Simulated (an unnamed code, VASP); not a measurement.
# Cross-check of Cs2GeF6 (Fm-3m) between VASP and the unnamed code, part 2 of 2

One calculation is typed for both programs; each brings its own data sets. How far apart do they land? The two relaxations start from unlike cells of this crystal (the structure described is the unnamed code's start), so only their ends are compared.

VASP 6.6.1 and the unnamed code.

So far: Starting point; the unnamed code: relaxation of cell and atoms, LDA.

### 3. VASP: relaxation of cell and atoms, LDA

Level of this step: LDA; plane waves and PAW (Cs_sv, Ge_d, F) (VASP).

Its own start cell and the same functional (in two slightly different forms), mesh and smearing now go to VASP, with its own data sets.

Lines of VASP's logs that name or quote its potential files are left out.

The input, INCAR:

```
SYSTEM = Cs2GeF6
PREC = Accurate
ENCUT = 600
EDIFF = 1E-07
NELM = 120
ISMEAR = -1
SIGMA = 0.01
LREAL = .FALSE.
ALGO = Normal
GGA = CA
NBANDS = 46
LORBIT = 11
LWAVE = .FALSE.
LCHARG = .FALSE.
ISIF = 3
IBRION = 2
NSW = 80
EDIFFG = -0.005
LASPH = .TRUE.
GGA_COMPAT = .FALSE.
NELMIN = 4
EFERMI = MIDGAP
KPAR = 2
```

The input, POSCAR:

```
Cs2GeF6
1.0
    0.0000000000      4.3236304776      4.3236304776
    4.3236304776      0.0000000000      4.3236304776
    4.3236304776      4.3236304776      0.0000000000
Cs Ge F
2 1 6
Direct
    0.7500000560      0.7500000560      0.7500000560
    0.2500000560      0.2500000560      0.2500000560
    0.0000000000      0.0000000000      0.0000000000
    0.7910133502      0.7910133502      0.2089866498
    0.7910133502      0.2089866498      0.7910133502
    0.2089866498      0.7910133502      0.2089866498
    0.2089866498      0.2089866498      0.7910133502
    0.2089866498      0.7910133502      0.7910133502
    0.7910133502      0.2089866498      0.2089866498
```

The input, KPOINTS:

```
Automatic mesh
0
Gamma
5 5 5
0 0 0
```

Potentials, in the order of the species: Cs_sv, Ge_d and F (LDA family, release 64).

The run is started by

```bash
> mpirun -np 2 vasp_std
```

Numbers of over 12 decimals in the logs are rounded to 6 here.

Output:

```text
[banner, memory and clock lines left out]
running    2 mpi-ranks, on    1 nodes
 distrk:  each k-point on    1 cores,    2 groups
 distr:  one band on    1 cores,    1 groups

 POSCAR found type information on POSCAR CsGeF
 POSCAR found :  3 types and       9 ions
 LDA part: xc-table for (Slater(with rela. corr.)+CA(PZ))
 , standard interpolation
 POSCAR, INCAR and KPOINTS ok, starting setup
 FFT: planning ... GRIDC
 FFT: planning ... GRID_SOFT
 FFT: planning ... GRID
 WAVECAR not read
 entering main loop
       N       E                     dE             d eps       ncg     rms          rms(c)
DAV:   1     0.805626438402E+03    0.80563E+03   -0.40941E+04  1252   0.264E+03
DAV:   2     0.717216820709E+02   -0.73390E+03   -0.70202E+03  1142   0.843E+02
DAV:   3    -0.437035002457E+02   -0.11543E+03   -0.11468E+03   986   0.186E+02
DAV:   4    -0.503858286104E+02   -0.66823E+01   -0.66712E+01  1144   0.518E+01
DAV:   5    -0.505267554393E+02   -0.14093E+00   -0.14088E+00  1092   0.711E+00    0.122E+01
DAV:   6    -0.465961269008E+02    0.39306E+01   -0.15170E+01  1224   0.482E+01    0.456E+00
DAV:   7    -0.465896174894E+02    0.65094E-02   -0.18453E+00  1022   0.638E+00    0.262E+00
DAV:   8    -0.465189047434E+02    0.70713E-01   -0.17758E-01  1266   0.385E+00    0.713E-01
DAV:   9    -0.465081158616E+02    0.10789E-01   -0.25927E-02  1340   0.226E+00    0.124E-01
DAV:  10    -0.465088624281E+02   -0.74657E-03   -0.62818E-03  1072   0.426E-01    0.915E-02
DAV:  11    -0.465089400393E+02   -0.77611E-04   -0.35897E-04  1190   0.178E-01    0.400E-02
DAV:  12    -0.465089825991E+02   -0.42560E-04   -0.79308E-05  1328   0.655E-02    0.746E-03
DAV:  13    -0.465089865739E+02   -0.39749E-05   -0.75961E-06  1304   0.374E-02    0.724E-03
DAV:  14    -0.465089864447E+02    0.12921E-06   -0.18155E-06  1242   0.922E-03    0.274E-03
DAV:  15    -0.465089864977E+02   -0.52931E-07   -0.73346E-07  1184   0.739E-03
   1 F= -.46508986E+02 E0= -.46508986E+02  d E =-.465090E+02
[...]
2 F= -.46509000E+02 E0= -.46509000E+02  d E =-.134026E-04
[...]
3 F= -.46509010E+02 E0= -.46509010E+02  d E =-.234263E-04
[...]
4 F= -.46509010E+02 E0= -.46509010E+02  d E =-.234031E-04
[...]
5 F= -.46509010E+02 E0= -.46509010E+02  d E =-.234522E-04
[...]
6 F= -.46509020E+02 E0= -.46509020E+02  d E =-.101746E-04
 trial-energy change:   -0.000010  1 .order   -0.000009   -0.000010   -0.000007
 step:   2.8733(harm=  2.8733)  dis= 0.00064  next Energy=   -46.509026 (dE=-0.161E-04)
 bond charge predicted
       N       E                     dE             d eps       ncg     rms          rms(c)
DAV:   1    -0.465093683293E+02   -0.34819E-03   -0.14775E-02  1080   0.931E-01    0.135E-01
DAV:   2    -0.465090724828E+02    0.29585E-03   -0.10604E-03  1044   0.205E-01    0.374E-02
DAV:   3    -0.465090409528E+02    0.31530E-04   -0.78344E-05  1308   0.133E-01    0.151E-02
DAV:   4    -0.465090329651E+02    0.79878E-05   -0.20213E-05  1142   0.746E-02    0.554E-03
DAV:   5    -0.465090329472E+02    0.17866E-07   -0.57807E-06  1422   0.203E-02    0.320E-03
DAV:   6    -0.465090328758E+02    0.71385E-07   -0.20591E-07   798   0.327E-03
   7 F= -.46509033E+02 E0= -.46509033E+02  d E =-.229259E-04
 curvature:  -1.77 expect dE=-0.177E-04 dE for cont linesearch -0.505E-08
 trial: gam= 0.41094 g(F)=  0.538E-05 g(S)=  0.462E-05 ort =-0.198E-06 (trialstep = 0.131E+01)
 search vector abs. value=  0.122E-04
 reached required accuracy - stopping structural energy minimisation
```

Parts of OUTCAR (step 3):

```text
ion  position               nearest neighbor table
   1  0.750  0.750  0.750-
   2  0.250  0.250  0.250-
   3  0.000  0.000  0.000-   4 1.81   5 1.81   6 1.81   7 1.81   8 1.81   9 1.81
   4  0.791  0.791  0.209-   3 1.81
   5  0.791  0.209  0.791-   3 1.81
   6  0.209  0.791  0.209-   3 1.81
   7  0.209  0.209  0.791-   3 1.81
   8  0.209  0.791  0.791-   3 1.81
   9  0.791  0.209  0.209-   3 1.81

  LATTYP: Found a face centered cubic cell.
 ALAT       =     8.6472609552

 Subroutine GETGRP returns: Found 48 space group operations
 (whereof 48 operations were pure point group operations)

The static configuration has the point symmetry O_h .

 Found     10 irreducible k-points:

   k-points           NKPTS =     10   k-points in BZ     NKDIM =     10   number of bands    NBANDS=     46

   dimension x,y,z NGX =    50 NGY =   50 NGZ =   50
   dimension x,y,z NGXF=   100 NGYF=  100 NGZF=  100

   ENCUT  =  600.0 eV  44.10 Ry    6.64 a.u.  12.21 12.21 12.21*2*pi/ulx,y,z

   NELECT =      74.0000    total number of electrons

 k-points in reciprocal lattice and weights: Automatic mesh
   0.00000000  0.00000000  0.00000000       0.008
   0.20000000  0.00000000  0.00000000       0.064
   0.40000000  0.00000000  0.00000000       0.064
   0.20000000  0.20000000  0.00000000       0.048
   0.40000000  0.20000000  0.00000000       0.192
  -0.40000000  0.20000000  0.00000000       0.192
  -0.20000000  0.20000000  0.00000000       0.096
   0.40000000  0.40000000  0.00000000       0.048
  -0.40000000  0.40000000  0.00000000       0.096
  -0.40000000  0.40000000  0.20000000       0.192

 average (electrostatic) potential at core
       1 -47.4167       2 -47.4167       3 -79.8093       4 -78.2961       5 -78.2961
       6 -78.2961       7 -78.2961       8 -78.2961       9 -78.2961

 E-fermi :   0.6321

 k-point     1 :       0.0000    0.0000    0.0000
  band No.  band energies     occupation
    ...
     33      -2.8433      2.00000
     34      -2.8433      2.00000
     35      -2.5917      2.00000
     36      -2.5917      2.00000
     37      -2.5917      2.00000
     38       3.8402      0.00000
     39       6.3482      0.00000
     40       6.3482      0.00000
     41       6.9844      0.00000
     42       6.9844      0.00000
    ...

 k-point     2 :       0.2000    0.0000    0.0000
  band No.  band energies     occupation
    ...
     33      -2.8602      2.00000
     34      -2.8602      2.00000
     35      -2.6137      2.00000
     36      -2.5821      2.00000
     37      -2.5821      2.00000
     38       4.1975      0.00000
     39       6.6919      0.00000
     40       6.6919      0.00000
     41       6.9067      0.00000
     42       7.3138      0.00000
    ...

 k-point     3 :       0.4000    0.0000    0.0000
  band No.  band energies     occupation
    ...
     33      -2.8156      2.00000
     34      -2.8156      2.00000
     35      -2.6523      2.00000
     36      -2.5964      2.00000
     37      -2.5964      2.00000
     38       4.8477      0.00000
     39       6.6936      0.00000
     40       7.5519      0.00000
     41       7.5519      0.00000
     42       8.0430      0.00000
    ...

  Total       -0.0169534     -0.0169534     -0.0169534     -0.0000000      0.0000000     -0.0000000
  in kB       -0.1677673     -0.1677673     -0.1677673     -0.0000000      0.0000000     -0.0000000
  external PRESSURE =      -0.1677673 kB  Pullay stress =       0.0000000 kB

  energy-cutoff  :      600.00
  volume of cell :      161.90
      direct lattice vectors                 reciprocal lattice vectors
     0.000000000  4.325900578  4.325900578    -0.115582869  0.115582869  0.115582869
     4.325900578  0.000000000  4.325900578     0.115582869 -0.115582869  0.115582869
     4.325900578  4.325900578  0.000000000     0.115582869  0.115582869 -0.115582869

 POSITION                                       TOTAL-FORCE (eV/Angst)
 -----------------------------------------------------------------------------------
      6.48885      6.48885      6.48885         0.000000      0.000000      0.000000
      2.16295      2.16295      2.16295         0.000000      0.000000      0.000000
      0.00000      0.00000      0.00000         0.000000      0.000000     -0.000000
      4.32590      4.32590      6.84414         0.000000      0.000000      0.004310
      4.32590      6.84414      4.32590         0.000000      0.004310      0.000000
      4.32590      1.80766      4.32590         0.000000     -0.004310     -0.000000
      4.32590      4.32590      1.80766         0.000000      0.000000     -0.004310
      6.84414      4.32590      4.32590         0.004310      0.000000      0.000000
      1.80766      4.32590      4.32590        -0.004310      0.000000     -0.000000
 -----------------------------------------------------------------------------------
    total drift:                               -0.000360     -0.000360     -0.000360

  FREE ENERGIE OF THE ION-ELECTRON SYSTEM (eV)
  ---------------------------------------------------
  free  energy   TOTEN  =       -46.5090328758 eV

  energy  without entropy=      -46.5090328758  energy(sigma->0) =      -46.50903288

 reached required accuracy - stopping structural energy minimisation

 total charge
# of ion       s       p       d       tot
------------------------------------------
    1        1.827   4.703   0.032   6.561
    2        1.827   4.703   0.032   6.561
    3        0.893   1.182  10.552  12.627
    4        1.729   4.349   0.000   6.079
    5        1.729   4.349   0.000   6.079
    6        1.729   4.349   0.000   6.079
    7        1.729   4.349   0.000   6.079
    8        1.729   4.349   0.000   6.079
    9        1.729   4.349   0.000   6.079
--------------------------------------------------
tot         14.923  36.684  10.616  62.222

[... 3 further parts left out ...]
```

CONTCAR:

```
Cs2GeF6
   1.00000000000000
     0.0000000000000000    4.3259005775540009    4.3259005775540009
     4.3259005775540009    0.0000000000000000    4.3259005775540009
     4.3259005775540009    4.3259005775540009    0.0000000000000000
  Cs              Ge              F
     2     1     6
Direct
     0.7500000559999975    0.7500000559999975    0.7500000559999975
     0.2500000559999975    0.2500000559999975    0.2500000559999975
     0.0000000000000000    0.0000000000000000    0.0000000000000000
     0.7910651578132823    0.7910651578132823    0.2089348421867177
     0.7910651578132823    0.2089348421867177    0.7910651578132823
     0.2089348421867177    0.7910651578132823    0.2089348421867177
     0.2089348421867177    0.2089348421867177    0.7910651578132823
     0.2089348421867177    0.7910651578132823    0.7910651578132823
     0.7910651578132823    0.2089348421867177    0.2089348421867177
```

### 4. Comparison

Known differences besides the potentials themselves: the two LDA forms differ slightly; the cutoff is 420 eV in the unnamed code and 600 eV in VASP; VASP's log shows a relativistic correction to its local exchange, the unnamed code's none; the unnamed code adds a Pulay correction to the stress that steers its cell, VASP none. Total energies have different zeros and are not compared.

Compared:

```csv
quantity,unnamed code,VASP,difference
volume (Å³),162.99,161.90,+0.67 %
"edge a after relaxation, in the typed setting (Å)",6.131,6.118,+0.22 %
```

### 5. Summary of results

```yaml
difference_in_volume_relaxation_of_cell_and_atoms_lda: 0.67 %
```

The difference in volume is 0.67 % (relaxation of cell and atoms, LDA), within the 1.2 % picked in this series as the mark of a large difference, as far as the stopping tolerances let one tell. Such differences can come from data sets, numerical settings and the points named under the comparisons, not from the functional's error against experiment.

[Lines on the potential files, build, host, timing and source positions are cut from VASP's logs without a mark.]

[Logs are printed without paths, hosts, clocks, repeated set-up lines and the standing remarks that a program may print on its own settings, such as how far it seeks lower states.]

[Hosts, paths, dates, database ids (printed as entryN), source tags and the programs' standing remarks are cut or masked in the printed files.]

[VASP runs that did not converge can be left out without a line of their own.]
